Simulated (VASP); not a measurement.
# LaFe2P2 (I4/mmm) in VASP: equation of state

How stiff is LaFe2P2 in PBE, and what volume does it want? The cell is scaled to several volumes.

All numbers are computed with VASP 6.6.1; they aren't measurements. Logs are shortened: lines on timing, memory, paths and dates and some standing lists are left out, and cuts for length are marked.

**1. Starting point**

It takes space group I4/mmm (No. 139, tetragonal). Conventional cell: a = 3.786 Å, b = 3.786 Å, c = 11.020 Å, α = 90.00°, β = 90.00°, γ = 90.00°. Around La (site symmetry 4/mmm) lie 8 P at 3.16 Å and 8 Fe at 3.34 Å. Fe (site symmetry -4m2) is surrounded by 4 P at 2.18 Å. P (site symmetry 4mm) is surrounded by 4 Fe at 2.18 Å.

The cell comes from a database or a generator and needn't be the stable form of this composition.

**2. Equation of state, PBE, collinear spin, ferromagnetic start, 14.85 Å³/atom (volume scaled by 0.94)**

INCAR reads:

```
PREC = Accurate
ENCUT = 520
EDIFF = 1E-7
ISMEAR = -1
SIGMA = 0.05
LREAL = False
LASPH = True
NELM = 150
ALGO = Normal
ISIF = 2
LWAVE = False
LCHARG = False
ISPIN = 2
MAGMOM = 0 3 3 0 0
LORBIT = 11
LMAXMIX = 6
GGA = PE
NBANDS = 30
```

KPOINTS reads:

```
regular mesh
0
Gamma
  10 10 10
```

POSCAR reads:

```
LaFe2P2
1.0
   -1.8542414851      1.8542414851      5.3975347804
    1.8542414851     -1.8542414851      5.3975347804
    1.8542414851      1.8542414851     -5.3975347804
La Fe P
1 2 2
Direct
    0.0000000000      0.0000000000      0.0000000000
    0.2500000000      0.7500000000      0.5000000000
    0.7500000000      0.2500000000      0.5000000000
    0.3477425600      0.3477425600      0.0000000000
    0.6522574400      0.6522574400      0.0000000000
```

Potentials or basis: VASP PAW PBE potentials, release 64 (La, Fe, P).

Launch:

```console
cat potpaw_PBE.64/La/POTCAR potpaw_PBE.64/Fe/POTCAR potpaw_PBE.64/P/POTCAR > POTCAR
mpirun -np 1 vasp_std > vasp.out
```

OUTCAR:

```text
PREC = Accurate
   ENCUT = 520
   EDIFF = 1E-7
   ISMEAR = -1
   LREAL = False
   LASPH = True
   NELM = 150
   ISIF = 2
   ISPIN = 2
   LORBIT = 11
   GGA = PE

 Found    102 irreducible k-points:

 Following reciprocal coordinates:
            Coordinates               Weight
  0.000000  0.000000  0.000000      1.000000
  0.100000  0.000000 -0.000000      8.000000
  0.200000  0.000000 -0.000000      8.000000
  0.300000  0.000000 -0.000000      8.000000
  0.400000  0.000000 -0.000000      8.000000
  0.500000  0.000000 -0.000000      4.000000
   k-points           NKPTS =    102   k-points in BZ     NKDIM =    102   number of bands    NBANDS=     30
   number of dos      NEDOS =    301   number of ions     NIONS =      5
   total plane-waves  NPLWV = 110592
   dimension x,y,z NGX =    48 NGY =   48 NGZ =   48
   dimension x,y,z NGXF=    96 NGYF=   96 NGZF=   96
   ions per type =               1   2   2
   NGX,Y,Z   is equivalent  to a cutoff of  13.30, 13.30, 13.30 a.u.
   NGXF,Y,Z  is equivalent  to a cutoff of  26.60, 26.60, 26.60 a.u.
 SYSTEM =  unknown system
   PREC   = accura    normal or accurate (medium, high low for compatibility)
   ISTART =      0    job   : 0-new  1-cont  2-samecut
   ICHARG =      2    charge: 1-file 2-atom 10-const
   ISPIN  =      2    spin polarized calculation?
   LNONCOLLINEAR =      F non collinear calculations
   LSORBIT =      F    spin-orbit coupling
   LASPH  =      T    aspherical Exc in radial PAW
   ENCUT  =  520.0 eV  38.22 Ry    6.18 a.u.  11.16 11.16 11.16*2*pi/ulx,y,z
   NELM   =    150;   NELMIN=  2; NELMDL= -5     # of ELM steps
   EDIFF  = 0.1E-06   stopping-criterion for ELM
   LREAL  =      F    real-space projection
   EDIFFG = 0.1E-05   stopping-criterion for IOM
   NSW    =      0    number of steps for IOM
   IBRION =     -1    ionic relax: 0-MD 1-quasi-New 2-CG
   NFREE  =      0    steps in history (QN), initial steepest desc. (CG)
   ISIF   =      2    stress and relaxation
   ISYM   =      2    0-nonsym 1-usesym 2-fastsym
   POTIM  = 0.5000    time-step for ionic-motion
   TEBEG  =    0.0;   TEEND  =   0.0 temperature during run
   PSTRESS=    0.0 pullay stress
   NELECT =      37.0000    total number of electrons
   NUPDOWN=      -1.0000    fix difference up-down
   EMIN   =  10.00;   EMAX   =-10.00  energy-range for DOS
   EFERMI =   0.00;   METHOD = LEGACY
   ISMEAR =    -1;   SIGMA  =   0.05  broadening in eV -4-tet -1-fermi 0-gaus
   EFERMI_NEDOS =   21; number of points for ismear=-14 and -15
   IALGO  =     38    algorithm
   IMIX   =      4    mixing-type and parameters
     AMIX     =   0.40;   BMIX     =  1.00
     AMIX_MAG =   1.60;   BMIX_MAG =  1.00
  volume/ion in A,a.u.               =      14.85       100.19
  Fermi-wavevector in a.u.,A,eV,Ry     =   1.298014  2.452891 22.923647  1.684840
  Thomas-Fermi vector in A             =   2.429370
   LORBIT       =     11    0 simple, 1 ext, 2 COOP (PROOUT), +10 PAW based schemes
   GGA     = PE    functional components
   LHFCALC =     F    Hartree Fock is set to
   AEXX    =    0.0000 exact exchange contribution
   IVDW    =     0    specifies the selected vdW correction
   LEPSILON=     F    determine dielectric tensor
   LRPA    =     F    only Hartree local field effects (RPA)
 spin polarized calculation
  energy-cutoff  :      520.00
  volume of cell :       74.23
 maximum number of plane-waves:      2016
 NGX is ok and might be reduce to    48
   NGX = 23   NGY = 23   NGZ = 23

 number of electron      36.9999998 magnetization       0.0000263

 Free energy of the ion-electron system (eV)
  ---------------------------------------------------
  ext. energy  EPLUGINS =         0.00000000
  ---------------------------------------------------
  free energy    TOTEN  =       -36.89467055 eV

  energy without entropy =      -36.86421830  energy(sigma->0) =      -36.87944442

 E-fermi :   9.7777     XC(G=0): -11.8870

 val. band max:        9.7754919333   @ k =   0.5000   0.5000   0.5000
 cond. band min:       9.7806105656   @ k =   0.5000   0.2000  -0.0000
 fundamental gap:      0.0051186323
 Fermi energy:         9.7776784176

 spin component 1

 k-point     1 :       0.0000    0.0000    0.0000
  band No.  band energies     occupation
      1     -22.5336      1.00000
      2      -6.6070      1.00000
      3      -6.0065      1.00000
      4      -6.0065      1.00000
      5      -3.3257      1.00000
      6      -0.6413      1.00000
[... 187 lines left out ...]
     29      13.0289      0.00000
     30      13.1145      0.00000

 [... further k-points ...]

 spin component 2

 k-point     1 :       0.0000    0.0000    0.0000
  band No.  band energies     occupation
      1     -22.5338      1.00000
      2      -6.6070      1.00000
      3      -6.0065      1.00000
      4      -6.0065      1.00000
      5      -3.3257      1.00000
      6      -0.6412      1.00000
[... 187 lines left out ...]
     29      12.9696      0.00000
     30      13.1149      0.00000

 [... further k-points ...]

------------------------ aborting loop because EDIFF is reached ----------------------------------------

  FORCE on cell =-STRESS in cart. coord.  units (eV):
  Direction    XX          YY          ZZ          XY          YZ          ZX
  --------------------------------------------------------------------------------------
  -------------------------------------------------------------------------------------
  Total        7.2543916      7.2543916      5.1444500      0.0000000      0.0000000      0.0000000
  in kB      156.5754074    156.5754074    111.0354107      0.0000000      0.0000000      0.0000000
  external PRESSURE =     141.3954085 kB  Pullay stress =       0.0000000 kB

 VOLUME and BASIS-vectors are now :
 -----------------------------------------------------------------------------
  energy-cutoff  :      520.00
  volume of cell :       74.23
      direct lattice vectors                 reciprocal lattice vectors
    -1.854241485  1.854241485  5.397534780     0.000000000  0.269652040  0.092634882
     1.854241485 -1.854241485  5.397534780     0.269652040  0.000000000  0.092634882
     1.854241485  1.854241485 -5.397534780     0.269652040  0.269652040  0.000000000

 POSITION                                       TOTAL-FORCE (eV/Angst)
 -----------------------------------------------------------------------------------
      0.00000      0.00000      0.00000         0.000000      0.000000      0.000000
      1.85424      0.00000      2.69877         0.000000      0.000000      0.000000
      0.00000      1.85424      2.69877         0.000000      0.000000      0.000000
      0.00000      0.00000      3.75391        -0.000000     -0.000000      1.212784
      0.00000      0.00000      7.04116         0.000000      0.000000     -1.212784
 -----------------------------------------------------------------------------------
    total drift:                                0.000000     -0.000000      0.000000

  FREE ENERGIE OF THE ION-ELECTRON SYSTEM (eV)
  ---------------------------------------------------
  free  energy   TOTEN  =       -36.8946705463 eV

  energy  without entropy=      -36.8642183032  energy(sigma->0) =      -36.87944442

 total charge

# of ion       s       p       d       f       tot
--------------------------------------------------
    1        2.014   5.649   0.797   0.183   8.642
    2        0.494   0.713   6.678   0.000   7.885
    3        0.494   0.713   6.678   0.000   7.885
    4        1.027   1.539   0.000   0.000   2.567
    5        1.027   1.539   0.000   0.000   2.567
--------------------------------------------------
tot          5.057  10.154  14.153   0.183  29.546

 magnetization (x)

# of ion       s       p       d       f       tot
--------------------------------------------------
    1       -0.000   0.000  -0.000  -0.000  -0.000
    2        0.000  -0.000  -0.000   0.000  -0.000
    3        0.000  -0.000  -0.000   0.000  -0.000
    4        0.000   0.000   0.000   0.000   0.000
    5        0.000   0.000   0.000   0.000   0.000
--------------------------------------------------
tot          0.000   0.000  -0.000  -0.000  -0.000
```

OSZICAR:

```text
N       E                     dE             d eps       ncg     rms          rms(c)
DAV:   1     0.292935495385E+03    0.29294E+03   -0.13987E+04 13064   0.172E+03
DAV:   2     0.877373805869E+01   -0.28416E+03   -0.25304E+03 12686   0.308E+02
DAV:   3    -0.366086758804E+02   -0.45382E+02   -0.41954E+02 15212   0.137E+02
DAV:   4    -0.403687550392E+02   -0.37601E+01   -0.36457E+01 22114   0.403E+01
DAV:   5    -0.405186759646E+02   -0.14992E+00   -0.14937E+00 19186   0.758E+00    0.307E+01
DAV:   6    -0.605532713790E+02   -0.20035E+02   -0.21205E+02 20858   0.152E+02    0.493E+01
DAV:   7    -0.357248814794E+02    0.24828E+02   -0.70815E+01 17958   0.113E+02    0.102E+01
DAV:   8    -0.369685121350E+02   -0.12436E+01   -0.19783E+01 21144   0.245E+01    0.493E+00
DAV:   9    -0.368857280881E+02    0.82784E-01   -0.19055E+00 21552   0.115E+01    0.219E+00
DAV:  10    -0.368956855639E+02   -0.99575E-02   -0.13326E-01 21146   0.245E+00    0.140E+00
DAV:  11    -0.368957777759E+02   -0.92212E-04   -0.67664E-03 21198   0.564E-01    0.945E-01
DAV:  12    -0.368950219608E+02    0.75582E-03   -0.25036E-03 20804   0.344E-01    0.325E-01
DAV:  13    -0.368948017206E+02    0.22024E-03   -0.77500E-04 22468   0.203E-01    0.180E-01
DAV:  14    -0.368947119324E+02    0.89788E-04   -0.17467E-04 21006   0.943E-02    0.107E-01
DAV:  15    -0.368946722816E+02    0.39651E-04   -0.13423E-04 21690   0.854E-02    0.351E-02
DAV:  16    -0.368946710508E+02    0.12308E-05   -0.12581E-05 19878   0.248E-02    0.176E-02
DAV:  17    -0.368946706379E+02    0.41281E-06   -0.28680E-06 23054   0.144E-02    0.595E-03
DAV:  18    -0.368946705463E+02    0.91644E-07   -0.62831E-07 19048   0.687E-03
   1 F= -.36894671E+02 E0= -.36879444E+02  d E =-.304522E-01  mag=    -0.0001
```

stdout:

```text
POSCAR found type information on POSCAR LaFeP
 POSCAR found :  3 types and       5 ions
 scaLAPACK will be used
 LDA part: xc-table for (Slater+PW92), standard interpolation
 POSCAR, INCAR and KPOINTS ok, starting setup
 FFT: planning ... GRIDC
 FFT: planning ... GRID_SOFT
 FFT: planning ... GRID
 WAVECAR not read
 entering main loop
```

Wall time 11 min (1 thread of Intel Xeon 6975P-C (Granite Rapids), shared host); peak memory 0.69 GiB.

What came out:

| Property | Result |
| --- | --- |
| Free energy | -36.8947 eV |
| Pressure | 14.1 GPa |
| Largest force | 1.213 eV/Å |
| Band gap on the k mesh | none (metal or under the smearing width) |
| Net moment | 0.00 μB per cell |
| Valence electrons inside the program's atomic spheres | La 8.64; Fe 7.88; P 2.57 |

Caveat: the starting moments collapsed, and a magnetic state may lie lower; forces of over 1 eV/Å show positions far from the minimum, so gaps and moduli don't describe the material at rest.

[end of part 1 of 2]
